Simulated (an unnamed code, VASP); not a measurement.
# TiO2: VASP beside the unnamed code

Aim: how closely do two programs agree when they are given the same cell, functional and k mesh? The cell is taken from a series of runs on this material, whose earlier steps may have relaxed, scaled, displaced or heated it; both programs get it as it stands.

Main program and level: unnamed code; plane waves, with VASP 6.6.1 beside it; PBEsol.

### 1. Starting point

It takes space group I4_1/amd (No. 141, tetragonal). The conventional cell has a = 3.770 Å, b = 3.770 Å, c = 9.557 Å, α = 90.00°, β = 90.00°, γ = 90.00°. Nearest to Ti lie 6 O at 1.93 to 1.98 Å. Nearest to O lie 3 Ti at 1.93 to 1.98 Å. Farther neighbours and most contacts between anions are not listed.

As a file:

```cif
data_structure
_symmetry_space_group_name_H-M 'I4_1/amd:1'
_symmetry_Int_Tables_number 141
_cell_length_a 3.7696
_cell_length_b 3.7696
_cell_length_c 9.5570
_cell_angle_alpha 90.000
_cell_angle_beta 90.000
_cell_angle_gamma 90.000
_cell_volume 135.80
loop_
_atom_site_label
_atom_site_type_symbol
_atom_site_symmetry_multiplicity
_atom_site_Wyckoff_symbol
_atom_site_fract_x
_atom_site_fract_y
_atom_site_fract_z
_atom_site_occupancy
Ti1 Ti 4 a 0.00000 0.50000 0.25000 1
O1 O 8 e 0.00000 0.50000 0.45745 1
```

### 2. The unnamed code: relaxation of cell and atoms, PBEsol

The unnamed code runs on its PAW soft_1 files.

The relaxed volume is the usual yardstick between codes: in a stiff, nearly cubic crystal its relative difference is about their pressure difference at one cell divided by the bulk modulus.

Contents of input.yaml:

```yaml
crystal:
  lattice:
    - [2.6654403166, -2.6655142999, -0.019985607]
    - [2.6654403166, 2.6655142999, -0.019985607]
    - [-2.6294508511, 0.0, 4.7983466658]
  atoms:
    - { symbol: Ti, position: [0.1250064645, 0.8749935355, 0.25] }
    - { symbol: Ti, position: [0.8749935355, 0.1250064645, 0.75] }
    - { symbol: O, position: [0.3324509807, 0.0824713105, 0.6649103517] }
    - { symbol: O, position: [0.6675490193, 0.9175286895, 0.3350896483] }
    - { symbol: O, position: [0.9175286895, 0.6675490193, 0.8350896483] }
    - { symbol: O, position: [0.0824713105, 0.3324509807, 0.1649103517] }
kpoints:
  mp_grid: { grid: [6, 6, 6] }
hamiltonian:
  xc: pbesol
  pseudopotentials: { kind: paw, paw: { folder: soft_1 }, xc_functional: pbe }
scf:
  occupations: { method: fixed }
output:
  forces: true
  stress: true
  eigenvalues: true
basis:
  ecutwfc: 600.0
relax:
  adjacent_minimum: "off"
  f_tol: 0.001
  max_steps: 60
  cell: { stress_tol: 0.01 }
```

Run with:

```console
$ dft run input.yaml --threads 8 --pin off --max-ram 16384MiB --backend cpu --events-out ev --progress --plain --runs-dir out
```

Numbers of over 12 decimals in the logs are rounded to 6 here.

Log:

```text
Engine: dft, aarch64-unknown-linux-gnu
Pseudopotentials: kind: paw
Pseudopotential: Ti, paw, valence charge 12, recommended cutoff 420 eV (normal), soft_1/Ti.paw
Pseudopotential: O, paw, valence charge 6, recommended cutoff 420 eV (normal), soft_1/O.paw
Functional definition: PBEsol
  exchange = pbesol_x
  correlation = pbesol_c
Crystal: 6 atoms, lattice volume = 67.902 Å³
Basis set: ecut = 600 eV, 2283 PW (Γ), exchange–correlation on 64×64×90 points (8 copies of the dense FFT grid, shifted against one another)
Bands: 30, of which v1, the nominal top of the filled ones, is band 24 counted from 1 (23 counted from 0)
Symmetry: 4 space group operations
Space group: C2/c (ITA 15), of the structure as read, at distance tolerance 4.1e-5 Å
k-points: 68 of 216
Non-local potential: Ti, projectors of the file, l = 0: 3, l = 1: 2, l = 2: 3, l = 3: 1
Non-local potential: O, projectors of the file, l = 0: 2, l = 1: 2, l = 2: 1
PAW form: soft (Blöchl's): semilocal exchange-correlation on the pseudo side does not see the compensation charge
PAW frozen core: Ti, regenerated for the run's functional, and the local potential with it (the file was generated under x = pbe(κ = 0.804, μ = 0.219515), c = pbe(β = 0.066725))
PAW frozen core: O, regenerated for the run's functional, and the local potential with it (the file was generated under x = pbe(κ = 0.804, μ = 0.219515), c = pbe(β = 0.066725))
PAW one-centre angular grid: Ti, 590 points (default); XC on 64 Gauss nodes
PAW one-centre angular grid: O, 110 points (default); XC on 64 Gauss nodes
Initial density: superposition of atomic densities (chi_scale 0.1, normalization cell, long waves kept (reshape's long-wave potential 0.00 eV rms))
Initial wavefunctions: pseudopotential atomic-orbital guess
Functional: x = pbesol(κ = 0.804, μ = 0.123457), c = pbesol(β = 0.046)
SCF iter   1: F=—  HF=-7200.110293 eV  |F-HF|=—  |Δ(HF+E_count)|=         —  Δρ=5.45e-2  dr2=2.17e0  ethr=3.10e-3  ⟨swp⟩=4.0  Hψ=6729  notcnv=0  defer=126
preconditioner: auto → none  [insulator: Δε(μ)=2.263 eV  Ē_g=9.799 eV  n_scr=14 (ndim 8)  ℏωp=25.5 eV  f_vac=0.000  ε∞_Penn≈7.8]
SCF iter   2: F=—  HF=-7199.840821 eV  |F-HF|=—  |Δ(HF+E_count)|=   2.69e-1  Δρ=4.34e-2  dr2=8.76e-1  ethr=3.10e-3  ⟨swp⟩=2.0  Hψ=3929  notcnv=0  defer=117
SCF iter   3: F=—  HF=-7199.919515 eV  |F-HF|=—  |Δ(HF+E_count)|=   7.87e-2  Δρ=3.63e-2  dr2=9.80e-1  ethr=1.82e-3  ⟨swp⟩=2.5  Hψ=3361  notcnv=0  defer=186
SCF iter   4: F=—  HF=-7199.763165 eV  |F-HF|=—  |Δ(HF+E_count)|=   1.56e-1  Δρ=6.77e-3  dr2=1.70e-2  ethr=1.82e-3  ⟨swp⟩=2.1  Hψ=2943  notcnv=0  defer=117
SCF iter   5: F=—  HF=-7199.771565 eV  |F-HF|=—  |Δ(HF+E_count)|=   8.40e-3  Δρ=2.37e-3  dr2=3.09e-3  ethr=3.54e-5  ⟨swp⟩=2.6  Hψ=3634  notcnv=0  defer=256
SCF iter   6: F=—  HF=-7199.771196 eV  |F-HF|=—  |Δ(HF+E_count)|=   3.69e-4  Δρ=7.71e-4  dr2=4.16e-4  ethr=6.43e-6  ⟨swp⟩=2.3  Hψ=3129  notcnv=0  defer=270
SCF iter   7: F=—  HF=-7199.771123 eV  |F-HF|=—  |Δ(HF+E_count)|=   7.29e-5  Δρ=2.16e-4  dr2=3.20e-5  ethr=8.66e-7  ⟨swp⟩=2.0  Hψ=2854  notcnv=0  defer=261
SCF iter   8: F=—  HF=-7199.771139 eV  |F-HF|=—  |Δ(HF+E_count)|=   1.58e-5  Δρ=3.92e-5  dr2=1.08e-6  ethr=6.68e-8  ⟨swp⟩=2.0  Hψ=2495  notcnv=0  defer=117
SCF iter   9: F=-7199.771139 eV  HF=-7199.771139 eV  |F-HF|=4.71e-10  |Δ(HF+E_count)|=   1.48e-7  Δρ=1.26e-6  dr2=9.03e-10  ethr=2.08e-10  ⟨swp⟩=8.6  Hψ=9945  notcnv=0
SCF 1 converged in 9 iterations: F = -7199.771139 eV  dr2 = 9.03e-10
  greatest PAW one-centre occupation: 0.998 electrons in one spin orbital (limit 2), on the Ti atom at site 1 (counted from 0), in its partial waves of l = 0
relax step   1: F+E_penalty+E_count = -7199.77113880 eV  Δ(F+E_penalty+E_count) = +0.000e0 eV  max|allowed force component| = 7.642e-5 eV/Å  Δτ_max = 0.0000 Å  P = -0.002 GPa  Ω = 67.902 Å³  (9 SCF iters, dr2 threshold 1.00e-7 eV, accepted)
Initial density: handed on by an earlier stage of this run
Initial wavefunctions: pseudopotential atomic-orbital guess (no wavefunctions were taken with the density)
iter 1 solved again at ethr=5.63e-8 eV; its pass at ethr=3.10e-3 eV (dr2=2.70e-5 eV) is discarded
SCF iter   1: F=—  HF=-7199.771123 eV  |F-HF|=—  |Δ(HF+E_count)|=         —  Δρ=1.29e-6  dr2=7.24e-10  ethr=5.63e-8  ⟨swp⟩=4.0  Hψ=12653  notcnv=0  defer=272
eigensolver tolerance schedule: the retry pair's looser diagonalisation over-reported the residual by 37285.77 of it (diagonalisation noise at 2.09 of the residual, at the tolerance the schedule requests for it); recorded, not acted on — ethr = c·dr2/N_el stays at c = 1.0e-1
preconditioner: auto → none  [insulator: Δε(μ)=2.163 eV  Ē_g=9.673 eV  n_scr=14 (ndim 8)  ℏωp=25.5 eV  f_vac=0.095  ε∞_Penn≈7.9]
SCF iter   2: F=—  HF=-7199.771139 eV  |F-HF|=—  |Δ(HF+E_count)|=   1.56e-5  Δρ=8.43e-7  dr2=2.77e-10  ethr=1.51e-12  ⟨swp⟩=3.1  Hψ=4903  notcnv=0  defer=122
SCF iter   3: F=—  HF=-7199.771139 eV  |F-HF|=—  |Δ(HF+E_count)|=  6.37e-12  Δρ=5.29e-7  dr2=1.30e-10  ethr=1.00e-12  ⟨swp⟩=2.0  Hψ=2695  notcnv=0  defer=122
SCF iter   4: F=—  HF=-7199.771139 eV  |F-HF|=—  |Δ(HF+E_count)|=  8.19e-12  Δρ=2.36e-7  dr2=8.60e-12  ethr=1.00e-12  ⟨swp⟩=1.0  Hψ=1923  notcnv=0  defer=122
SCF iter   5: F=-7199.771139 eV  HF=-7199.771139 eV  |F-HF|=0.00e0  |Δ(HF+E_count)|=  1.36e-11  Δρ=7.81e-8  dr2=1.07e-12  ethr=1.00e-12  ⟨swp⟩=10.5  Hψ=10112  notcnv=0
SCF 2 converged in 5 iterations: F = -7199.771139 eV  dr2 = 1.07e-12
relax step   2: F+E_penalty+E_count = -7199.77113880 eV  Δ(F+E_penalty+E_count) = -5.230e-10 eV  max|allowed force component| = 7.556e-5 eV/Å  Δτ_max = 0.0000 Å  P = -0.002 GPa  Ω = 67.902 Å³  stress off target by 3.62e-3 GPa  SCF on the basis re-selected at this cell (its energy is not comparable with the rows above)  (5 SCF iters)
basis re-selected at this cell: Δ(F+E_penalty+E_count) = -5.230e-10 eV, ΔP = +0.000 GPa vs the last step (what re-selecting the basis moved, of the pressure what is left beyond the Pulay correction that the steps carried, after the strain that the cell walked since its last selection, with what the two solves' SCF thresholds leave and, on support functions, any second-order correction that the steps lacked; it is no  [...]
SCF converged after 5 iterations
Free energy (F): -7199.771139 eV
Harris-Foulkes:  -7199.771139 eV  (|F-HF|=0.00e0)
Internal energy: -7199.771139 eV  (E = F + TS)
E sigma→0 (E₀):  -7199.771139 eV
Fermi energy:    7.132568 eV
--- Per-component energies (eV) ---
  E_band       = -459.233979
  E_kinetic    = 1230.168532
  E_local      = -3671.203169  (includes V_loc(G=0)·N_el)
  E_nonlocal   = 327.634725
  E_hartree    = 1410.600566
  E_xc         = -514.494341
  E_vxc        = -654.450608  (∫ρ·V_xc dr)
  E_paw        = -2657.514576  (= ΣΔE_a)
  E_vpaw       = -512.585361  (= ΣTr[D̂ρ^β])
  E_aug_tail   = 0.000752  (compensation charges beyond the density's cutoff)
  E_ewald      = -3325.383550
  E_core_change = 0.419921  (= ΣΔE_core)
  E_smearing   = -0.000000  (= −TS)
  E_closure    = -0.000000  (closes the sum)
  Σ components = -7199.771139   (vs F -7199.771139, Δ=0.00e0)
--- Forces (eV/Å), atoms counted from 1 ---
  atom   1  Ti     0.00000000    -0.00000900     0.00000000
  atom   2  Ti    -0.00000000     0.00000900    -0.00000000
  atom   3  O     -0.00007556     0.00000253    -0.00001627
  atom   4  O      0.00007556    -0.00000253     0.00001627
  atom   5  O      0.00007556     0.00000253     0.00001627
  atom   6  O     -0.00007556    -0.00000253    -0.00001627
  max |Σ_I F_I| component: 0.00e0 eV/Å
--- Stress (GPa, compression-positive) ---
       -0.003012       0.000000      -0.001351
        0.000000      -0.002951      -0.000000
       -0.001351      -0.000000      -0.000595
  P = ⅓ Tr σ = -0.0022 GPa (-0.022 kbar)
--- Band table (eV; the first three rows and the last of 68) ---
  k-point 0: bands = [... 20 lower, 6.4102, 6.4102, 6.7135, 6.7135, 9.2956, 10.0437, 11.2470, 11.2470, ... 2 higher]
  k-point 1: bands = [... 20 lower, 6.2275, 6.2275, 6.8653, 6.8654, 9.3425, 9.9900, 11.1147, 11.1147, ... 2 higher]
  k-point 2: bands = [... 20 lower, 6.0053, 6.0053, 7.0208, 7.0208, 9.4729, 9.8463, 11.0267, 11.0267, ... 2 higher]
  k-point 67: bands = [... 20 lower, 5.0909, 5.0909, 7.1325, 7.1325, 10.5361, 10.5361, 11.0319, 11.0319, ... 2 higher]
--- Relaxed structure (1 steps of the walk, 1 accepted, 1 SCFs on fresh bases) ---
  F+E_penalty+E_count = -7199.77113880 eV   max|allowed force component| = 7.556e-5 eV/Å   (the final SCF, on the basis selected at the relaxed cell)
  cell:  # Å, volume = 67.9021 Å³
    - [2.6654403166, -2.6655142999, -0.019985607]
    - [2.6654403166, 2.6655142999, -0.019985607]
    - [-2.6294508511, 0.0, 4.7983466658]
  atoms:
    - { symbol: Ti, position: [0.1250064645, 0.8749935355, 0.250000] }
    - { symbol: Ti, position: [0.874994, 0.125006, 0.750000] }
    - { symbol: O, position: [0.3324509807, 0.082471, 0.664910] }
    - { symbol: O, position: [0.6675490193, 0.917529, 0.335090] }
    - { symbol: O, position: [0.917529, 0.6675490193, 0.835090] }
    - { symbol: O, position: [0.082471, 0.332451, 0.164910] }
```

It took 3.5 s on 8 threads of Arm Neoverse V2, shared host; peak memory 0.62 GiB.

In the SCF lines HF is the Harris–Foulkes energy and dr2 the Hartree energy of the density residual, in eV; the loop may stop once dr2 is under the threshold and the program's other checks hold. Hψ counts applications of the Hamiltonian.

[end of part 1 of 2]

[Lines on the potential files, build, host, timing and source positions are cut from VASP's logs without a mark.]

[Logs are printed without paths, hosts, clocks, repeated set-up lines and the standing remarks that a program may print on its own settings, such as how far it seeks lower states.]

[Hosts, paths, dates, database ids (printed as entryN), source tags and the programs' standing remarks are cut or masked in the printed files.]

[VASP runs that did not converge can be left out without a line of their own.]
